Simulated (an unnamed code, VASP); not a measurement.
## BP in two plane-wave programs

Wanted: the spread between two codes on one cell, functional and k mesh. The cell is taken from a series of runs on this material, whose earlier steps may have relaxed, scaled, displaced or heated it; both programs get it as it stands.

Program: the unnamed code. Level of theory: plane waves, with VASP 6.6.1 beside it; LDA. Results are calculated unless marked as measured.

### 1. Starting point

It takes space group P6_3mc (No. 186, hexagonal). The conventional cell has a = 3.158 Å, b = 3.158 Å, c = 5.241 Å, α = 90.00°, β = 90.00°, γ = 120.00°. Nearest to B lie 4 P at 1.94 to 1.96 Å. Nearest to P lie 4 B at 1.94 to 1.96 Å. Farther neighbours are not listed.

### 2. VASP: zone-centre phonons, LDA

Second derivatives magnify differences that forces hide, and they need a tight electronic threshold.

Lines of VASP's logs that name or quote its potential files are left out.

Input file INCAR:

```
SYSTEM = BP
PREC = Accurate
ENCUT = 500
EDIFF = 1E-08
NELM = 120
ISMEAR = 0
SIGMA = 0.01
LREAL = .FALSE.
ALGO = Normal
GGA = PW92
NBANDS = 14
LORBIT = 11
LWAVE = .FALSE.
LCHARG = .FALSE.
ISIF = 2
IBRION = 8
LEPSILON = .TRUE.
LASPH = .TRUE.
GGA_COMPAT = .FALSE.
EFERMI = MIDGAP
KPAR = 2
```

Input file POSCAR:

```
BP
1.0
    3.1582631242      0.0000000000      0.0000000000
   -1.5791315621      2.7351360974      0.0000000000
    0.0000000000      0.0000000000      5.2412266013
B P
2 2
Direct
    0.6666666666      0.3333333332      0.5004740495
    0.3333333332      0.6666666666      0.0004740495
    0.6666666666      0.3333333332      0.8745259505
    0.3333333332      0.6666666666      0.3745259505
```

Input file KPOINTS:

```
Automatic mesh
0
Gamma
12 12 6
0 0 0
```

PAW data sets: B and P (LDA family, release 64).

On the command line:

```
mpirun -np 2 vasp_std
```

Numbers of over 12 decimals in the logs are rounded to 6 here.

Log:

```text
[banner, memory and clock lines left out]
running    2 mpi-ranks, on    1 nodes
 distrk:  each k-point on    1 cores,    2 groups
 distr:  one band on    1 cores,    1 groups

 POSCAR found type information on POSCAR B P
 POSCAR found :  2 types and       4 ions
|                                                                             |
|               ----> ADVICE to this user running VASP <----                  |
|                                                                             |
|     You enforced a specific xc type in the INCAR file but a different       |
|     [... a line on the potential file left out ...]
|     I HOPE YOU KNOW WHAT YOU ARE DOING!                                     |
|                                                                             |

 LDA part: xc-table for (Slater(with rela. corr.)+PW92), standard interpolation
 POSCAR, INCAR and KPOINTS ok, starting setup
 FFT: planning ... GRIDC
 FFT: planning ... GRID_SOFT
 FFT: planning ... GRID
 WAVECAR not read
 entering main loop
       N       E                     dE             d eps       ncg     rms          rms(c)
DAV:   1     0.305912301348E+02    0.30591E+02   -0.68864E+03  2128   0.981E+02
DAV:   2    -0.282354021438E+02   -0.58827E+02   -0.54175E+02  2958   0.168E+02
DAV:   3    -0.305483903968E+02   -0.23130E+01   -0.22941E+01  2916   0.317E+01
DAV:   4    -0.305686128605E+02   -0.20222E-01   -0.20218E-01  2466   0.354E+00
DAV:   5    -0.305688889898E+02   -0.27613E-03   -0.27611E-03  2920   0.388E-01    0.108E+01
DAV:   6    -0.290400085169E+02    0.15289E+01   -0.20371E+00  2476   0.890E+00    0.584E+00
DAV:   7    -0.287914421453E+02    0.24857E+00   -0.51261E-01  2770   0.437E+00    0.162E+00
DAV:   8    -0.287689568697E+02    0.22485E-01   -0.50386E-02  2554   0.150E+00    0.314E-01
DAV:   9    -0.287688961981E+02    0.60672E-04   -0.24132E-03  2788   0.348E-01    0.130E-01
DAV:  10    -0.287688978444E+02   -0.16463E-05   -0.17145E-04  2524   0.862E-02    0.381E-02
DAV:  11    -0.287689039327E+02   -0.60884E-05   -0.13942E-05  2704   0.245E-02    0.405E-02
DAV:  12    -0.287689027620E+02    0.11707E-05   -0.44745E-06  2512   0.119E-02    0.444E-03
DAV:  13    -0.287689028453E+02   -0.83276E-07   -0.36544E-07  2776   0.392E-03    0.662E-03
DAV:  14    -0.287689028227E+02    0.22594E-07   -0.43395E-08  2572   0.136E-03    0.195E-03
DAV:  15    -0.287689028229E+02   -0.13461E-09   -0.16322E-08  1538   0.753E-04
   1 F= -.28768903E+02 E0= -.28768903E+02  d E =0.000000E+00
 Linear response reoptimize wavefunctions to high precision
DAV:   1    -0.287689028221E+02    0.74988E-09   -0.13240E-09  1826   0.319E-04
DAV:   2    -0.287689028221E+02   -0.27057E-10   -0.72510E-11  1430   0.664E-05
 Linear response G [H, r] |phi>, progress :
  Direction:   1
       N       E                     dE             d eps       ncg     rms
RMM:   1    -0.733438910890E+02   -0.73344E+02   -0.15463E+01  5540   0.643E+01
RMM:   2    -0.503876032013E+02    0.22956E+02   -0.66707E+00  3534   0.178E+01
RMM:   3    -0.504357036895E+02   -0.48100E-01   -0.10002E-01  3775   0.207E+00
RMM:   4    -0.504366016960E+02   -0.89801E-03   -0.22394E-03  3952   0.297E-01
RMM:   5    -0.504366202998E+02   -0.18604E-04   -0.12987E-04  4041   0.482E-02
RMM:   6    -0.504366178672E+02    0.24327E-05   -0.12810E-05  4098   0.905E-03
RMM:   7    -0.504366170622E+02    0.80495E-06   -0.10279E-06  4099   0.205E-03
RMM:   8    -0.504366168389E+02    0.22327E-06    0.75781E-06  3833   0.761E-04
RMM:   9    -0.504366169574E+02   -0.11844E-06    0.89897E-07  3249   0.531E-04
RMM:  10    -0.504366169522E+02    0.52231E-08    0.27609E-05  2808   0.489E-04
RMM:  11    -0.504366171229E+02   -0.17073E-06   -0.15471E-05  2666   0.490E-04
RMM:  12    -0.504366170231E+02    0.99807E-07   -0.41030E-06  2494   0.483E-04
 Linear response G [H, r] |phi>, progress :
  Direction:   2
       N       E                     dE             d eps       ncg     rms
RMM:   1    -0.861562946116E+02   -0.86156E+02   -0.19995E+02  5265   0.608E+01
RMM:   2    -0.657406725042E+02    0.20416E+02   -0.53352E+00  3517   0.159E+01
RMM:   3    -0.657602526781E+02   -0.19580E-01   -0.73936E-02  3734   0.173E+00
RMM:   4    -0.657602681896E+02   -0.15512E-04   -0.98066E-04  3914   0.238E-01
RMM:   5    -0.657603115699E+02   -0.43380E-04    0.22715E-05  3997   0.357E-02
RMM:   6    -0.657603176303E+02   -0.60604E-05    0.72909E-06  4027   0.636E-03
RMM:   7    -0.657603184024E+02   -0.77214E-06    0.20227E-06  4044   0.148E-03
RMM:   8    -0.657603185430E+02   -0.14059E-06    0.77328E-06  3620   0.662E-04
RMM:   9    -0.657603186663E+02   -0.12334E-06    0.16397E-06  3035   0.534E-04
RMM:  10    -0.657603187594E+02   -0.93084E-07    0.10739E-05  2618   0.522E-04
RMM:  11    -0.657603187434E+02    0.15981E-07   -0.11484E-05  2515   0.517E-04
[...]
RMM:   5    -0.111535453941E+01   -0.30710E-06   -0.41065E-07  3602   0.141E-03
RMM:   6    -0.111535455113E+01   -0.11716E-07   -0.45887E-08  2893   0.262E-04
RMM:   7    -0.111535455067E+01    0.45637E-09   -0.79056E-09  2200   0.888E-05
 change of polarisation eV/A/(eV/A) component  3 :    -0.343    -0.225     2.231
 dielectric tensor                  component  3 :    -1.372    -0.900     9.916
 Linear response to external field, progress :
  Direction:   1
[...]
RMM:   3    -0.108397408698E+01    0.31067E-01   -0.22583E-02  3445   0.768E-01    0.965E-01
RMM:   4    -0.110985549639E+01   -0.25881E-01   -0.23656E-02  3537   0.791E-01    0.147E-01
RMM:   5    -0.111605330831E+01   -0.61978E-02   -0.59014E-04  3554   0.160E-01    0.211E-02
RMM:   6    -0.111671217357E+01   -0.65887E-03   -0.15043E-05  3722   0.249E-02    0.903E-03
RMM:   7    -0.111679957972E+01   -0.87406E-04   -0.65089E-07  3680   0.455E-03    0.226E-03
RMM:   8    -0.111686086055E+01   -0.61281E-04   -0.16030E-07  3796   0.188E-03    0.334E-04
RMM:   9    -0.111686512009E+01   -0.42595E-05   -0.21366E-09  3781   0.427E-04    0.764E-05
RMM:  10    -0.111686556033E+01   -0.44024E-06    0.95060E-08  3316   0.119E-04    0.206E-05
RMM:  11    -0.111686605545E+01   -0.49512E-06    0.87220E-08  1849   0.544E-05    0.592E-06
 change of polarisation eV/A/(eV/A) component  3 :    -0.338    -0.221     2.119
 dielectric tensor                  component  3 :    -1.350    -0.883     9.469
 Linear response DOF=           4
 Linear response progress:
  Degree of freedom:   1/  4
       N       E                     dE             d eps       ncg     rms          rms(c)
RMM:   1    -0.479730696587E-01   -0.47973E-01   -0.38475E-03 30895   0.121E+00
RMM:   2    -0.435848286776E-01    0.43882E-02   -0.21153E-03 19855   0.269E-01    0.164E-01
RMM:   3    -0.434475516566E-01    0.13728E-03   -0.57916E-04 20107   0.113E-01    0.857E-02
RMM:   4    -0.438742879788E-01   -0.42674E-03   -0.48907E-04 19522   0.105E-01    0.108E-02
RMM:   5    -0.438318008631E-01    0.42487E-04   -0.55479E-06 21270   0.174E-02    0.205E-03
RMM:   6    -0.438414933225E-01   -0.96925E-05   -0.71874E-07 21490   0.295E-03    0.102E-03
RMM:   7    -0.438361739950E-01    0.53193E-05   -0.17263E-06 22080   0.112E-03    0.143E-04
RMM:   8    -0.438377370626E-01   -0.15631E-05   -0.12066E-07 22016   0.307E-04    0.722E-05
RMM:   9    -0.438374052865E-01    0.33178E-06    0.21799E-07 22388   0.943E-05    0.116E-05
RMM:  10    -0.438373964886E-01    0.87979E-08   -0.55713E-08 22498   0.292E-05    0.304E-06
 first order change of Fermi-energy   0.12801E+01
 force on displaced ion       1 direction 1 : -19.189   0.000   0.000
 Born effective charge ion    1 direction 1 :  -0.647  -0.000   0.000
 Linear response progress:
  Degree of freedom:   2/  4
       N       E                     dE             d eps       ncg     rms          rms(c)
RMM:   1    -0.541526075281E-01   -0.54153E-01    0.25088E-02  7184   0.133E+00
RMM:   2    -0.492017559165E-01    0.49509E-02   -0.19661E-03  4534   0.340E-01    0.181E-01
RMM:   3    -0.489089085980E-01    0.29285E-03   -0.92601E-04  4502   0.141E-01    0.921E-02
RMM:   4    -0.491008876769E-01   -0.19198E-03   -0.11014E-04  4717   0.650E-02    0.342E-02
RMM:   5    -0.492204001059E-01   -0.11951E-03   -0.50941E-06  4647   0.256E-02    0.592E-03
RMM:   6    -0.492241940166E-01   -0.37939E-05    0.29107E-06  4851   0.574E-03    0.146E-03
RMM:   7    -0.492155782822E-01    0.86157E-05    0.48982E-08  4692   0.189E-03    0.519E-04
RMM:   8    -0.492164328074E-01   -0.85453E-06    0.59876E-07  4975   0.499E-04    0.962E-05
RMM:   9    -0.492167639015E-01   -0.33109E-06    0.40254E-07  5125   0.135E-04    0.428E-05
RMM:  10    -0.492167456623E-01    0.18239E-07    0.32845E-07  4978   0.464E-05    0.783E-06
RMM:  11    -0.492167829749E-01   -0.37313E-07    0.48959E-08  5108   0.205E-05    0.279E-06
RMM:  12    -0.492167717635E-01    0.11211E-07    0.14023E-08  4837   0.160E-05    0.753E-07
RMM:  13    -0.492167742360E-01   -0.24725E-08    0.20515E-08  4183   0.127E-05    0.209E-07
 first order change of Fermi-energy  -0.97746E-01
 force on displaced ion       1 direction 3 :  -0.000   0.000 -21.459
 Born effective charge ion    1 direction 3 :   0.000  -0.000  -0.650
 Linear response progress:
  Degree of freedom:   3/  4
       N       E                     dE             d eps       ncg     rms          rms(c)
RMM:   1    -0.465440215176E-01   -0.46544E-01   -0.48221E-03 29604   0.149E+00
RMM:   2    -0.420419465850E-01    0.45021E-02   -0.22208E-03 19787   0.268E-01    0.153E-01
RMM:   3    -0.420251080805E-01    0.16839E-04   -0.22395E-04 20801   0.507E-02    0.864E-02
RMM:   4    -0.423043883686E-01   -0.27928E-03   -0.16622E-04 20063   0.437E-02    0.934E-03
RMM:   5    -0.422678306573E-01    0.36558E-04    0.11541E-05 21494   0.849E-03    0.462E-03
RMM:   6    -0.422612626052E-01    0.65681E-05    0.42235E-06 22024   0.155E-03    0.293E-03
RMM:   7    -0.422642968589E-01   -0.30343E-05   -0.19093E-06 21755   0.684E-04    0.329E-04
RMM:   8    -0.422631100606E-01    0.11868E-05   -0.23587E-07 22198   0.182E-04    0.792E-05
RMM:   9    -0.422627615554E-01    0.34851E-06   -0.39639E-07 22043   0.784E-05    0.248E-05
RMM:  10    -0.422627699062E-01   -0.83509E-08   -0.22608E-08 22587   0.325E-05    0.320E-06
 first order change of Fermi-energy   0.14072E+01
 force on displaced ion       3 direction 1 : -19.967  -0.002  -0.000
 Born effective charge ion    3 direction 1 :   0.643   0.000  -0.000
 Linear response progress:
  Degree of freedom:   4/  4
       N       E                     dE             d eps       ncg     rms          rms(c)
RMM:   1    -0.699060316966E-01   -0.69906E-01    0.44694E-02  6629   0.177E+00
RMM:   2    -0.643570456435E-01    0.55490E-02   -0.13129E-02  4464   0.379E-01    0.171E-01
RMM:   3    -0.632096315167E-01    0.11474E-02   -0.23679E-03  4606   0.122E-01    0.846E-02
RMM:   4    -0.630300956811E-01    0.17954E-03   -0.48278E-04  4800   0.461E-02    0.337E-02
RMM:   5    -0.630462402480E-01   -0.16145E-04   -0.15118E-04  4758   0.215E-02    0.484E-03
RMM:   6    -0.630417653380E-01    0.44749E-05   -0.31357E-06  4874   0.381E-03    0.183E-03
RMM:   7    -0.630419512492E-01   -0.18591E-06   -0.12631E-06  4838   0.122E-03    0.517E-04
RMM:   8    -0.630420048899E-01   -0.53641E-07    0.27670E-07  4987   0.457E-04    0.892E-05
RMM:   9    -0.630421648509E-01   -0.15996E-06   -0.98182E-08  5083   0.964E-05    0.392E-05
RMM:  10    -0.630421700675E-01   -0.52167E-08    0.10868E-07  5021   0.417E-05    0.569E-06
RMM:  11    -0.630421591902E-01    0.10877E-07    0.49499E-08  5144   0.237E-05    0.285E-06
RMM:  12    -0.630421525223E-01    0.66679E-08    0.20016E-08  4594   0.193E-05    0.499E-07
 first order change of Fermi-energy   0.97791E-01
 force on displaced ion       3 direction 3 :  -0.000  -0.000 -24.921
 Born effective charge ion    3 direction 3 :   0.000  -0.000   0.651
 Born effective charges drift removed
 Linear response finished
```

Hardware: 2 MPI ranks of Intel Xeon Platinum 8375C at 2.90GHz (Ice Lake), shared host.

[end of part 1 of 3]

[Lines on the potential files, build, host, timing and source positions are cut from VASP's logs without a mark.]

[Logs are printed without paths, hosts, clocks, repeated set-up lines and the standing remarks that a program may print on its own settings, such as how far it seeks lower states.]

[Hosts, paths, dates, database ids (printed as entryN), source tags and the programs' standing remarks are cut or masked in the printed files.]

[VASP runs that did not converge can be left out without a line of their own.]
